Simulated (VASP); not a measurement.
# CuPd (P4/mmm) in VASP: notebook

Runs on CuPd. Level: PBEsol. Tasks: single point.

Everything below comes from runs of VASP 6.6.1. Logs are shortened: lines on timing, memory, paths and dates and some standing lists are left out, and cuts for length are marked.

## 1. The cell of the first run

Symmetry: P4/mmm, No. 123, tetragonal system. The conventional cell has a = 3.033 Å, b = 3.033 Å, c = 2.988 Å, α = 90.00°, β = 90.00°, γ = 90.00°. Within 3.4 Å of Cu (site symmetry 4/mmm) lie 8 Pd at 2.61 Å and 6 Cu at 2.99 to 3.03 Å. Within 3.4 Å of Pd (site symmetry 4/mmm) lie 8 Cu at 2.61 Å and 6 Pd at 2.99 to 3.03 Å.

## 2. Single point, PBEsol (strain +0.0150 x Voigt [1, 1, 0, 0, 0, 0])

Contents of INCAR:

```
SYSTEM = CuPd
  PREC = Accurate
  ENCUT = 520
  EDIFF = 1E-7
  ISMEAR = 0
  SIGMA = 0.15
  LREAL = .False.
  LASPH = .True.
  NELM = 80
  ALGO = Fast
  ISIF = 2
  LWAVE = .False.
  LCHARG = .True.
  GGA = PS
  LELF = .True.
  LVHAR = .True.
  NBANDS = 18
```

Contents of KPOINTS:

```
regular mesh
0
Gamma
  16 16 16
  0 0 0
```

Contents of POSCAR:

```
CuPd
1.0
    3.0328200000      0.0000000000      0.0000000000
    0.0000000000      3.0328200000      0.0000000000
    0.0000000000      0.0000000000      2.9880000000
Cu Pd
1 1
Direct
    0.0000000000      0.0000000000      0.0000000000
    0.5000000000      0.5000000000      0.5000000000
```

Potentials or basis: VASP PAW PBE potentials, release 64 (Cu, Pd).

On the command line:

```bash
$ cat potpaw_PBE.64/Cu/POTCAR potpaw_PBE.64/Pd/POTCAR > POTCAR
$ mpirun -np 1 vasp_std > vasp.out
```

OUTCAR:

```text
SYSTEM = CuPd
   PREC = Accurate
   ENCUT = 520
   EDIFF = 1E-7
   ISMEAR = 0
   LREAL = .False.
   LASPH = .True.
   NELM = 80
   ISIF = 2
   GGA = PS

 ion  position               nearest neighbor table
   1  0.000  0.000  0.000-   2 2.61   2 2.61   2 2.61   2 2.61   2 2.61   2 2.61   2 2.61   2 2.61

   2  0.500  0.500  0.500-   1 2.61   1 2.61   1 2.61   1 2.61   1 2.61   1 2.61   1 2.61   1 2.61

  LATTYP: Found a simple tetragonal cell.
 ALAT       =     3.0328200000
 C/A-ratio  =     0.9852216749

  Lattice vectors:

 A1 = (   3.0328200000,   0.0000000000,   0.0000000000)
 A2 = (   0.0000000000,   3.0328200000,   0.0000000000)
 A3 = (   0.0000000000,   0.0000000000,   2.9880000000)

Analysis of symmetry for initial positions (statically):
=====================================================================
 Subroutine PRICEL returns:
 Original cell was already a primitive cell.

 Routine SETGRP: Setting up the symmetry group for a
 simple tetragonal supercell.

 Subroutine GETGRP returns: Found 16 space group operations
 (whereof 16 operations were pure point group operations)
 out of a pool of 16 trial point group operations.

The static configuration has the point symmetry D_4h.

Analysis of symmetry for dynamics (positions and initial velocities):
=====================================================================
 Subroutine PRICEL returns:
 Original cell was already a primitive cell.

 Routine SETGRP: Setting up the symmetry group for a
 simple tetragonal supercell.

 Subroutine GETGRP returns: Found 16 space group operations
 (whereof 16 operations were pure point group operations)
 out of a pool of 16 trial point group operations.

The dynamic configuration has the point symmetry D_4h.

 Subroutine INISYM returns: Found 16 space group operations
 (whereof 16 operations are pure point group operations),
 and found     1 'primitive' translations

----------------------------------------------------------------------------------------

                                     Primitive cell

  volume of cell :      27.4836

  direct lattice vectors                    reciprocal lattice vectors
     3.032820000  0.000000000  0.000000000     0.329726129  0.000000000  0.000000000
     0.000000000  3.032820000  0.000000000     0.000000000  0.329726129  0.000000000
     0.000000000  0.000000000  2.988000000     0.000000000  0.000000000  0.334672021

  length of vectors
     3.032820000  3.032820000  2.988000000     0.329726129  0.329726129  0.334672021

  position of ions in fractional coordinates (direct lattice)
     0.000000000  0.000000000  0.000000000
     0.500000000  0.500000000  0.500000000

  ion indices of the primitive-cell ions
   primitive index   ion index
                 1           1
                 2           2

----------------------------------------------------------------------------------------

 KPOINTS: regular mesh

Automatic generation of k-mesh.
 Grid dimensions read from file:
 generate k-points for:   16   16   16

 Generating k-lattice:

  Cartesian coordinates                     Fractional coordinates (reciprocal lattice)
     0.020607883  0.000000000  0.000000000     0.062500000  0.000000000  0.000000000
     0.000000000  0.020607883  0.000000000     0.000000000  0.062500000  0.000000000
     0.000000000  0.000000000  0.020917001     0.000000000  0.000000000  0.062500000

  Length of vectors
     0.020607883  0.020607883  0.020917001

  Shift w.r.t. Gamma in fractional coordinates (k-lattice)
     0.000000000  0.000000000  0.000000000

 Subroutine IBZKPT returns following result:
 ===========================================

 Found    405 irreducible k-points:

 Following reciprocal coordinates:
            Coordinates               Weight
  0.000000  0.000000  0.000000      1.000000
  0.062500  0.000000  0.000000      4.000000
  0.125000  0.000000  0.000000      4.000000
  0.187500  0.000000  0.000000      4.000000
  0.250000  0.000000  0.000000      4.000000
  0.312500  0.000000  0.000000      4.000000
[... 16 lines left out ...]
  0.437500  0.125000  0.000000      8.000000
  0.500000  0.125000  0.000000      4.000000
 [... further k-points ...]
   k-points           NKPTS =    405   k-points in BZ     NKDIM =    405   number of bands    NBANDS=     18
   number of dos      NEDOS =    301   number of ions     NIONS =      2
   total plane-waves  NPLWV =  13824
   dimension x,y,z NGX =    24 NGY =   24 NGZ =   24
   dimension x,y,z NGXF=    48 NGYF=   48 NGZF=   48
   ions per type =               1   1
   NGX,Y,Z   is equivalent  to a cutoff of  13.16, 13.16, 13.35 a.u.
   NGXF,Y,Z  is equivalent  to a cutoff of  26.31, 26.31, 26.71 a.u.
 SYSTEM =  CuPd
   PREC   = accura    normal or accurate (medium, high low for compatibility)
   ISTART =      0    job   : 0-new  1-cont  2-samecut
   ICHARG =      2    charge: 1-file 2-atom 10-const
   ISPIN  =      1    spin polarized calculation?
   LNONCOLLINEAR =      F non collinear calculations
   LSORBIT =      F    spin-orbit coupling
   LASPH  =      T    aspherical Exc in radial PAW
   ENCUT  =  520.0 eV  38.22 Ry    6.18 a.u.   5.64  5.64  5.56*2*pi/ulx,y,z
   NELM   =     80;   NELMIN=  2; NELMDL= -5     # of ELM steps
   EDIFF  = 0.1E-06   stopping-criterion for ELM
   LREAL  =      F    real-space projection
   EDIFFG = 0.1E-05   stopping-criterion for IOM
   NSW    =      0    number of steps for IOM
   IBRION =     -1    ionic relax: 0-MD 1-quasi-New 2-CG
   NFREE  =      0    steps in history (QN), initial steepest desc. (CG)
   ISIF   =      2    stress and relaxation
   ISYM   =      2    0-nonsym 1-usesym 2-fastsym
   POTIM  = 0.5000    time-step for ionic-motion
   TEBEG  =    0.0;   TEEND  =   0.0 temperature during run
   PSTRESS=    0.0 pullay stress
   NELECT =      21.0000    total number of electrons
   NUPDOWN=      -1.0000    fix difference up-down
   EMIN   =  10.00;   EMAX   =-10.00  energy-range for DOS
   EFERMI =   0.00;   METHOD = LEGACY
   ISMEAR =     0;   SIGMA  =   0.15  broadening in eV -4-tet -1-fermi 0-gaus
   EFERMI_NEDOS =   21; number of points for ismear=-14 and -15
   IALGO  =     68    algorithm
   IMIX   =      4    mixing-type and parameters
     AMIX     =   0.40;   BMIX     =  1.00
     AMIX_MAG =   1.60;   BMIX_MAG =  1.00
  volume/ion in A,a.u.               =      13.74        92.73
  Fermi-wavevector in a.u.,A,eV,Ry     =   1.496661  2.828278 30.476952  2.239993
  Thomas-Fermi vector in A             =   2.608648
   LORBIT       =      0    0 simple, 1 ext, 2 COOP (PROOUT), +10 PAW based schemes
   GGA     = PS    functional components
   LHFCALC =     F    Hartree Fock is set to
   AEXX    =    0.0000 exact exchange contribution
   IVDW    =     0    specifies the selected vdW correction
   LEPSILON=     F    determine dielectric tensor
   LRPA    =     F    only Hartree local field effects (RPA)
 non-spin polarized calculation
 RMM-DIIS sequential band-by-band and
 Gauss-broadening in eV      SIGMA  =   0.15
  energy-cutoff  :      520.00
  volume of cell :       27.48
 maximum number of plane-waves:       754
 NGX is ok and might be reduce to    24
   NGX = 11   NGY = 11   NGZ = 11

 number of electron      21.0000002 magnetization

 Free energy of the ion-electron system (eV)
  ---------------------------------------------------
  ext. energy  EPLUGINS =         0.00000000
  ---------------------------------------------------
  free energy    TOTEN  =       -10.45951012 eV

  energy without entropy =      -10.44348908  energy(sigma->0) =      -10.45149960

 E-fermi :   7.7530     XC(G=0): -12.9490

 val. band max:        7.7517278426   @ k =   0.4375   0.0000   0.5000
 cond. band min:       7.7543027873   @ k =   0.4375   0.4375   0.0000
 fundamental gap:      0.0025749446
 Fermi energy:         7.7529915097

 k-point     1 :       0.0000    0.0000    0.0000
  band No.  band energies     occupation
      1       0.1666      2.00000
      2       3.4437      2.00000
      3       3.4513      2.00000
      4       5.3821      2.00000
      5       5.4552      2.00000
      6       5.4552      2.00000
[... 10 lines left out ...]
     17      24.2515      0.00000
     18      29.5361      0.00000

 k-point     2 :       0.0625    0.0000    0.0000
  band No.  band energies     occupation
      1       0.2394      2.00000
      2       3.4762      2.00000
      3       3.4827      2.00000
      4       5.3822      2.00000
      5       5.4553      2.00000
      6       5.4736      2.00000
[... 10 lines left out ...]
     17      24.5078      0.00000
     18      29.3980      0.00000

 k-point     3 :       0.1250    0.0000    0.0000
  band No.  band energies     occupation
      1       0.4553      2.00000
      2       3.5618      2.00000
      3       3.5824      2.00000
      4       5.3839      2.00000
      5       5.4572      2.00000
      6       5.5279      2.00000
[... 10 lines left out ...]
     17      25.7580      0.00000
     18      29.0461      0.00000

 k-point     4 :       0.1875    0.0000    0.0000
  band No.  band energies     occupation
      1       0.8059      2.00000
      2       3.6983      2.00000
      3       3.7327      2.00000
      4       5.3915      2.00000
      5       5.4649      2.00000
      6       5.6159      2.00000
[... 10 lines left out ...]
     17      27.6135      0.00000
     18      28.6877      0.00000

 k-point     5 :       0.2500    0.0000    0.0000
  band No.  band energies     occupation
      1       1.2759      2.00000
      2       3.8804      2.00000
      3       3.9034      2.00000
      4       5.4113      2.00000
      5       5.4849      2.00000
      6       5.7332      2.00000
[... 10 lines left out ...]
     17      28.2991      0.00000
     18      28.7803      0.00000

 k-point     6 :       0.3125    0.0000    0.0000
  band No.  band energies     occupation
      1       1.8396      2.00000
      2       4.0463      2.00000
      3       4.1026      2.00000
      4       5.4509      2.00000
      5       5.5248      2.00000
      6       5.8732      2.00000
[... 10 lines left out ...]
     17      27.1698      0.00000
     18      27.6883      0.00000

 k-point     7 :       0.3750    0.0000    0.0000
  band No.  band energies     occupation
      1       2.4542      2.00000
      2       4.1082      2.00000
      3       4.3427      2.00000
      4       5.5177      2.00000
      5       5.5923      2.00000
      6       5.7640      2.00000
[... 10 lines left out ...]
     17      25.8501      0.00000
     18      26.2963      0.00000

 k-point     8 :       0.4375    0.0000    0.0000
  band No.  band energies     occupation
      1       3.0404      2.00000
      2       4.0269      2.00000
      3       4.5687      2.00000
      4       5.5347      2.00000
      5       5.6155      2.00000
      6       5.6931      2.00000
[... 10 lines left out ...]
     17      24.4985      0.00000
     18      24.9394      0.00000
[... 229 lines left out ...]
     17      26.8094      0.00000
     18      27.9749      0.00000

 k-point    20 :       0.2500    0.1250    0.0000
  band No.  band energies     occupation
      1       1.5202      2.00000
      2       3.9166      2.00000
      3       4.0758      2.00000
      4       5.2420      2.00000
      5       5.3633      2.00000
      6       6.0187      2.00000
[... 10 lines left out ...]
     17      26.0370      0.00000
     18      28.3101      0.00000

 k-point    21 :       0.3125    0.1250    0.0000
  band No.  band energies     occupation
      1       2.0498      2.00000
      2       4.0376      2.00000
      3       4.2760      2.00000
      4       5.2426      2.00000
      5       5.3744      2.00000
      6       6.0682      2.00000
[... 10 lines left out ...]
     17      25.8659      0.00000
     18      27.8021      0.00000

 k-point    22 :       0.3750    0.1250    0.0000
  band No.  band energies     occupation
      1       2.6168      2.00000
      2       4.0681      2.00000
      3       4.4751      2.00000
      4       5.2765      2.00000
      5       5.3772      2.00000
      6       5.8763      2.00000
[... 10 lines left out ...]
     17      26.0342      0.00000
     18      26.4648      0.00000

 k-point    23 :       0.4375    0.1250    0.0000
  band No.  band energies     occupation
      1       3.1576      2.00000
      2       3.9413      2.00000
      3       4.6575      2.00000
      4       5.3343      2.00000
      5       5.3435      2.00000
      6       5.6815      2.00000
[... 10 lines left out ...]
     17      25.1369      0.00000
     18      26.3110      0.00000

 k-point    24 :       0.5000    0.1250    0.0000
  band No.  band energies     occupation
      1       3.5303      2.00000
      2       3.7161      2.00000
      3       4.7454      2.00000
      4       5.2908      2.00000
      5       5.4030      2.00000
      6       5.5771      2.00000
[... 10 lines left out ...]
     17      24.0949      0.00000
     18      26.7393      0.00000

 [... further k-points ...]
[... 5 lines left out ...]
  --------------------------------------------------------------------------------------
  -------------------------------------------------------------------------------------
  Total       -1.5685353     -1.5685353     -1.4999692      0.0000000      0.0000000      0.0000000
  in kB      -91.4389038    -91.4389038    -87.4417924      0.0000000      0.0000000      0.0000000
  external PRESSURE =     -90.1065333 kB  Pullay stress =       0.0000000 kB

 VOLUME and BASIS-vectors are now :
 -----------------------------------------------------------------------------
  energy-cutoff  :      520.00
  volume of cell :       27.48
      direct lattice vectors                 reciprocal lattice vectors
     3.032820000  0.000000000  0.000000000     0.329726129  0.000000000  0.000000000
     0.000000000  3.032820000  0.000000000     0.000000000  0.329726129  0.000000000
     0.000000000  0.000000000  2.988000000     0.000000000  0.000000000  0.334672021

 POSITION                                       TOTAL-FORCE (eV/Angst)
 -----------------------------------------------------------------------------------
      0.00000      0.00000      0.00000         0.000000      0.000000      0.000000
      1.51641      1.51641      1.49400         0.000000      0.000000      0.000000
 -----------------------------------------------------------------------------------
    total drift:                                0.000000      0.000000     -0.000000

  FREE ENERGIE OF THE ION-ELECTRON SYSTEM (eV)
  ---------------------------------------------------
  free  energy   TOTEN  =       -10.4595101194 eV

  energy  without entropy=      -10.4434890794  energy(sigma->0) =      -10.45149960
```

It took 3.5 min on 1 thread of Intel Xeon Platinum 8259CL at 2.50GHz (Skylake/Cascade Lake), shared host; peak memory 0.31 GiB.

Results:

```
Free energy            : -10.4595 eV
Pressure               : -9.0 GPa
Band gap on the k mesh : zero (an odd number of electrons rules out a gap without spin polarisation)
```

Caveat: the cell differs from its parent crystal (strain +0.0150 x Voigt [1, 1, 0, 0, 0, 0]); the cell stands under tension; the PAW data sets were made with another functional, which shifts forces and pressure a little.

(Continued in part 2 of 2.)
